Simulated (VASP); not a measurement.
# Ir in VASP: electric field gradients with PBEsol

Aim: the electric field gradients of Ir with PBEsol.

All numbers are computed with VASP 6.6.1; they aren't measurements. Logs are shortened: lines on timing, memory, paths and dates and some standing lists are left out, and cuts for length are marked.

**1. The cell of the first run**

The cell holds a slab with vacuum, 9 atoms: a = 2.709 Å, b = 2.709 Å, c = 30.696 Å, α = 90.00°, β = 90.00°, γ = 60.00°.

**2. Electric field gradients, PBEsol**

INCAR

```
SYSTEM = Ir
PREC = Accurate ; ENCUT = 520
EDIFF = 1E-8 ; ISMEAR = -1
SIGMA = 0.05 ; LREAL = .FALSE.
LASPH = .TRUE. ; NELM = 80
ALGO = Normal ; ISIF = 2
LWAVE = .FALSE. ; LCHARG = .FALSE.
GGA = PS ; LEFG = .TRUE.
NBANDS = 50
```

KPOINTS

```
regular mesh
0
G
  18 18 1
  0 0 0
```

POSCAR

```
Ir
1.0
    2.7090675001      0.0000000000      0.0000000000
    1.3545337500      2.3461212756      0.0000000000
    0.0000000000      0.0000000000     30.6955548106
Ir
9
Direct
    0.0000000000      0.0000000000      0.7863086670
    0.3333333333      0.3333333333      0.7158290152
    0.6666666667      0.6666666667      0.6441616909
    0.0000000000      0.0000000000      0.5720607390
    0.3333333333      0.3333333333      0.5000000000
    0.6666666667      0.6666666667      0.4279392610
    0.0000000000      0.0000000000      0.3558383091
    0.3333333333      0.3333333333      0.2841709848
    0.6666666667      0.6666666667      0.2136913330
```

Potentials or basis: VASP PAW PBE potentials, release 64 (Ir).

Run with:

```
$ cat potpaw_PBE.64/Ir/POTCAR > POTCAR
$ mpirun -np 1 vasp_std > vasp.out
```

OUTCAR:

```text
SYSTEM = Ir
   PREC = Accurate
   ENCUT = 520
   EDIFF = 1E-8
   ISMEAR = -1
   LREAL = .FALSE.
   LASPH = .TRUE.
   NELM = 80
   ISIF = 2
   GGA = PS

 ion  position               nearest neighbor table
   1  0.000  0.000  0.786-   2 2.67   2 2.67   2 2.67
   2  0.333  0.333  0.716-   1 2.67   1 2.67   1 2.67   3 2.70   3 2.70   3 2.70
   3  0.667  0.667  0.644-   2 2.70   2 2.70   2 2.70   4 2.71   4 2.71   4 2.71
   4  0.000  0.000  0.572-   5 2.71   5 2.71   5 2.71   3 2.71   3 2.71   3 2.71
   5  0.333  0.333  0.500-   6 2.71   4 2.71   6 2.71   4 2.71   4 2.71   6 2.71
   6  0.667  0.667  0.428-   5 2.71   5 2.71   5 2.71   7 2.71   7 2.71   7 2.71
   7  0.000  0.000  0.356-   8 2.70   8 2.70   8 2.70   6 2.71   6 2.71   6 2.71
   8  0.333  0.333  0.284-   9 2.67   9 2.67   9 2.67   7 2.70   7 2.70   7 2.70
   9  0.667  0.667  0.214-   8 2.67   8 2.67   8 2.67

  LATTYP: Found a hexagonal cell.
 ALAT       =     2.7090675000
 C/A-ratio  =    11.3306718309

  Lattice vectors:

 A1 = (  -1.3545337500,  -2.3461212756,   0.0000000000)
 A2 = (   2.7090675001,   0.0000000000,   0.0000000000)
 A3 = (   0.0000000000,   0.0000000000,  30.6955548106)

Analysis of symmetry for initial positions (statically):
=====================================================================
 Subroutine PRICEL returns:
 Original cell was already a primitive cell.

 Routine SETGRP: Setting up the symmetry group for a
 hexagonal supercell.

 Subroutine GETGRP returns: Found 12 space group operations
 (whereof  6 operations were pure point group operations)
 out of a pool of 24 trial point group operations.

The static configuration has the point symmetry C_3v.
 The point group associated with its full space group is D_3d.

Analysis of symmetry for dynamics (positions and initial velocities):
=====================================================================
 Subroutine PRICEL returns:
 Original cell was already a primitive cell.

 Routine SETGRP: Setting up the symmetry group for a
 hexagonal supercell.

 Subroutine GETGRP returns: Found 12 space group operations
 (whereof  6 operations were pure point group operations)
 out of a pool of 24 trial point group operations.

The dynamic configuration has the point symmetry C_3v.
 The point group associated with its full space group is D_3d.

 Subroutine INISYM returns: Found 12 space group operations
 (whereof  6 operations are pure point group operations),
 and found     1 'primitive' translations

----------------------------------------------------------------------------------------

                                     Primitive cell

  volume of cell :     195.0948

  direct lattice vectors                    reciprocal lattice vectors
     2.709067500  0.000000000  0.000000000     0.369130706 -0.213117713  0.000000000
     1.354533750  2.346121276  0.000000000     0.000000000  0.426235425  0.000000000
     0.000000000  0.000000000 30.695554811     0.000000000  0.000000000  0.032578007

  length of vectors
     2.709067500  2.709067500 30.695554811     0.426235425  0.426235425  0.032578007

  position of ions in fractional coordinates (direct lattice)
     0.000000000  0.000000000  0.786308667
     0.333333333  0.333333333  0.715829015
     0.666666667  0.666666667  0.644161691
     0.000000000  0.000000000  0.572060739
     0.333333333  0.333333333  0.500000000
     0.666666667  0.666666667  0.427939261
     0.000000000  0.000000000  0.355838309
     0.333333333  0.333333333  0.284170985
     0.666666667  0.666666667  0.213691333

  ion indices of the primitive-cell ions
   primitive index   ion index
                 1           1
                 2           2
                 3           3
                 4           4
                 5           5
                 6           6
[... 75 lines left out ...]
   EDIFF  = 0.1E-07   stopping-criterion for ELM
   LREAL  =      F    real-space projection
   EDIFFG = 0.1E-06   stopping-criterion for IOM
   NSW    =      0    number of steps for IOM
   IBRION =     -1    ionic relax: 0-MD 1-quasi-New 2-CG
   NFREE  =      0    steps in history (QN), initial steepest desc. (CG)
   ISIF   =      2    stress and relaxation
   ISYM   =      2    0-nonsym 1-usesym 2-fastsym
   POTIM  = 0.5000    time-step for ionic-motion
   TEBEG  =    0.0;   TEEND  =   0.0 temperature during run
   PSTRESS=    0.0 pullay stress
   NELECT =      81.0000    total number of electrons
   NUPDOWN=      -1.0000    fix difference up-down
   EMIN   =  10.00;   EMAX   =-10.00  energy-range for DOS
   EFERMI =   0.00;   METHOD = LEGACY
   ISMEAR =    -1;   SIGMA  =   0.05  broadening in eV -4-tet -1-fermi 0-gaus
   EFERMI_NEDOS =   21; number of points for ismear=-14 and -15
   IALGO  =     38    algorithm
   IMIX   =      4    mixing-type and parameters
     AMIX     =   0.40;   BMIX     =  1.00
     AMIX_MAG =   1.60;   BMIX_MAG =  1.00
  volume/ion in A,a.u.               =      21.68       146.28
  Fermi-wavevector in a.u.,A,eV,Ry     =   1.221297  2.307916 20.293988  1.491566
  Thomas-Fermi vector in A             =   2.356484
   LORBIT       =      0    0 simple, 1 ext, 2 COOP (PROOUT), +10 PAW based schemes
   GGA     = PS    functional components
   LHFCALC =     F    Hartree Fock is set to
   AEXX    =    0.0000 exact exchange contribution
   IVDW    =     0    specifies the selected vdW correction
   LEPSILON=     F    determine dielectric tensor
   LRPA    =     F    only Hartree local field effects (RPA)
 non-spin polarized calculation
  energy-cutoff  :      520.00
  volume of cell :      195.09
 maximum number of plane-waves:      5313
   NGX = 11   NGY = 11   NGZ =115

 number of electron      81.0000001 magnetization

 Free energy of the ion-electron system (eV)
  ---------------------------------------------------
  ext. energy  EPLUGINS =         0.00000000
  ---------------------------------------------------
  free energy    TOTEN  =       -86.29544495 eV

  energy without entropy =      -86.21549889  energy(sigma->0) =      -86.25547192

 E-fermi :   4.7114     XC(G=0):  -9.7711

 val. band max:        4.7089632042   @ k =   0.5000   0.0556   0.0000
 cond. band min:       4.7157410328   @ k =   0.4444   0.0000   0.0000
 fundamental gap:      0.0067778285
 Fermi energy:         4.7113569312

 k-point     1 :       0.0000    0.0000    0.0000
  band No.  band energies     occupation
      1      -6.4308      2.00000
      2      -6.0846      2.00000
      3      -5.4985      2.00000
      4      -4.7737      2.00000
      5      -4.0799      2.00000
      6      -3.6383      2.00000
[... 1261 lines left out ...]
     49       7.7447      0.00000
     50       7.9945      0.00000

 [... further k-points ...]
[... 5 lines left out ...]
  --------------------------------------------------------------------------------------
  -------------------------------------------------------------------------------------
  Total       -3.4408450     -3.4408450      1.1006614      0.0000000      0.0000000      0.0000000
  in kB      -28.2572514    -28.2572514      9.0389617      0.0000000      0.0000000      0.0000000
  external PRESSURE =     -15.8251804 kB  Pullay stress =       0.0000000 kB

 VOLUME and BASIS-vectors are now :
 -----------------------------------------------------------------------------
  energy-cutoff  :      520.00
  volume of cell :      195.09
      direct lattice vectors                 reciprocal lattice vectors
     2.709067500  0.000000000  0.000000000     0.369130706 -0.213117713  0.000000000
     1.354533750  2.346121276  0.000000000     0.000000000  0.426235425  0.000000000
     0.000000000  0.000000000 30.695554811     0.000000000  0.000000000  0.032578007

 POSITION                                       TOTAL-FORCE (eV/Angst)
 -----------------------------------------------------------------------------------
      0.00000      0.00000     24.13618        -0.000000     -0.000000      0.046686
      1.35453      0.78204     21.97277        -0.000000     -0.000000      0.012205
      2.70907      1.56408     19.77290         0.000000      0.000000      0.027721
      0.00000      0.00000     17.55972        -0.000000     -0.000000     -0.015767
      1.35453      0.78204     15.34778         0.000000     -0.000000      0.000000
      2.70907      1.56408     13.13583         0.000000      0.000000      0.015767
      0.00000      0.00000     10.92265        -0.000000     -0.000000     -0.027721
      1.35453      0.78204      8.72279         0.000000      0.000000     -0.012205
      2.70907      1.56408      6.55937         0.000000      0.000000     -0.046686
 -----------------------------------------------------------------------------------
    total drift:                               -0.000000     -0.000000     -0.000016

  FREE ENERGIE OF THE ION-ELECTRON SYSTEM (eV)
  ---------------------------------------------------
  free  energy   TOTEN  =       -86.2954449525 eV

  energy  without entropy=      -86.2154988891  energy(sigma->0) =      -86.25547192

 Electric field gradients (V/A^2)
---------------------------------------------------------------------
 ion       V_xx      V_yy      V_zz      V_xy      V_xz      V_yz
---------------------------------------------------------------------
   1    -135.752  -135.752   271.504    -0.000    -0.000    -0.000
   2      20.300    20.300   -40.600     0.000     0.000     0.000
   3      -0.455    -0.455     0.910     0.000    -0.000    -0.000
   4       5.519     5.519   -11.038    -0.000    -0.000    -0.000
   5       4.636     4.635    -9.271     0.000    -0.000    -0.000
   6       5.519     5.519   -11.038     0.000    -0.000    -0.000
   7      -0.455    -0.455     0.909    -0.000    -0.000    -0.000
   8      20.300    20.300   -40.600     0.000     0.000     0.000
   9    -135.752  -135.753   271.505     0.000     0.000     0.000
---------------------------------------------------------------------

 Electric field gradients after diagonalization (V/A^2)
 (convention: |V_zz| > |V_xx| > |V_yy|)
----------------------------------------------------------------------
 ion       V_xx      V_yy      V_zz     asymmetry (V_yy - V_xx)/ V_zz
----------------------------------------------------------------------
   1    -135.752  -135.752   271.504       0.000
   2      20.301    20.300   -40.600       0.000
   3      -0.455    -0.454     0.910       0.001
   4       5.519     5.519   -11.038       0.000
   5       4.636     4.635    -9.271       0.000
   6       5.519     5.518   -11.038       0.000
   7      -0.455    -0.455     0.909       0.000
   8      20.301    20.300   -40.600       0.000
   9    -135.753  -135.752   271.505       0.000
----------------------------------------------------------------------

           NMR quadrupolar parameters

 Cq : quadrupolar parameter    Cq=e*Q*V_zz/h
 eta: asymmetry parameters     (V_yy - V_xx)/ V_zz
 Q  : nuclear electric quadrupole moment in mb (millibarn)
----------------------------------------------------------------------
 ion       Cq(MHz)       eta       Q (mb)
----------------------------------------------------------------------
   1       0.656       0.000       1.000
   2      -0.098       0.000       1.000
   3       0.002       0.001       1.000
   4      -0.027       0.000       1.000
   5      -0.022       0.000       1.000
   6      -0.027       0.000       1.000
   7       0.002       0.000       1.000
   8      -0.098       0.000       1.000
   9       0.656       0.000       1.000
----------------------------------------------------------------------
```

Wall time 60 min (1 thread of AMD EPYC 7R43 (Zen 3), shared host); peak memory 0.4 GiB.

What came out:

```yaml
Free_energy: -86.2954 eV
Largest_force: 0.047 eV/Å
Band_gap_on_the_k_mesh: zero (an odd number of electrons rules out a gap without spin polarisation)
Largest_electric_field_gradient_by_atom: Ir +271.5, -40.6, +0.9, -11.0, -9.3 (each value once) V/Å²
```

Forces in eV/Å, atoms in the order of the input:
```
Ir   0.000  0.000  0.047
Ir   0.000  0.000  0.012
Ir   0.000  0.000  0.028
Ir   0.000  0.000 -0.016
Ir   0.000  0.000  0.000
Ir   0.000  0.000  0.016
Ir   0.000  0.000 -0.028
Ir   0.000  0.000 -0.012
Ir   0.000  0.000 -0.047
```

Levels at points of the mesh, in eV from the Fermi level:
```csv
k point,band 36,band 37,band 38,band 39,band 40,band 41,band 42,band 43
"(0.00, 0.00, 0.00)",-1.30,-1.30,-1.29,-1.29,-1.21,-1.21,-1.11,-1.11
"(0.50, 0.00, 0.00)",0.82,0.91,0.92,0.98,1.04,1.07,1.14,1.25
```

Electric field gradients, principal values (V/Å²):
```tsv
atom	least	middle	greatest (by size)
1 Ir	-135.752	-135.752	271.504
2 Ir	20.300	20.301	-40.600
3 Ir	-0.454	-0.455	0.910
4 Ir	5.519	5.519	-11.038
5 Ir	4.635	4.636	-9.271
6 Ir	5.518	5.519	-11.038
7 Ir	-0.455	-0.455	0.909
8 Ir	20.300	20.301	-40.600
9 Ir	-135.752	-135.753	271.505
```

Caveat: without QUAD_EFG the Cq values of the log hold for a quadrupole moment of 1 mb, not for the nuclei; the PAW data sets were made with another functional, which shifts forces and pressure a little; spin-orbit coupling is left out, which moves the levels of the heavy elements.
